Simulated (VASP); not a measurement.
Input of a VASP 6.6.1 run:

File INCAR:

```
PREC = Accurate ; ENCUT = 520
EDIFF = 1E-8 ; ISMEAR = -1
SIGMA = 0.05 ; LREAL = False
LASPH = True ; NELM = 60
ALGO = Normal ; ISIF = 2
LWAVE = False ; LCHARG = False
GGA = PS ; LEFG = True
NBANDS = 28
```

KPOINTS

```
Automatic mesh
0
Gamma
  7 7 10
```

File POSCAR:

```
In2Bi
1.0
    5.6123015212      0.0000000000      0.0000000000
   -2.8061507606      4.8603956911      0.0000000000
    0.0000000000      0.0000000000      3.3084050000
In Bi
2 1
Direct
    0.6666666667      0.3333333333      0.5000000000
    0.3333333333      0.6666666667      0.5000000000
    0.0000000000      0.0000000000      0.0000000000
```

Potentials or basis: VASP PAW PBE potentials, release 64 (In_d, Bi_d).

Launch:

```sh
$ cat potpaw_PBE.64/In_d/POTCAR potpaw_PBE.64/Bi_d/POTCAR > POTCAR
$ mpirun -np 1 vasp_std > vasp.out
```

**Question.** Estimate the band gap on the k mesh.

**Answer.** Zero (an odd number of electrons rules out a gap without spin polarisation).

**Question.** Predict the pressure.

**Answer.** -2.8 GPa.

Electric field gradients, principal values (V/Å²):
| atom | least | middle | greatest (by size) |
| --- | --- | --- | --- |
| 1 In | 1.795 | 1.797 | -3.593 |
| 2 In | 1.795 | 1.797 | -3.593 |
| 3 Bi | -64.287 | -64.291 | 128.578 |

Caveat: without QUAD_EFG the Cq values of the log hold for a quadrupole moment of 1 mb, not for the nuclei; the PAW data sets were made with another functional, which shifts forces and pressure a little; spin-orbit coupling is left out, which moves the levels of the heavy elements.

Run time: a run of the VASP calculation behind this (3 atoms in its input) needed 69 s (wall time) on one MPI rank of AMD EPYC 9R45 (Zen 5). The host was shared with other jobs.
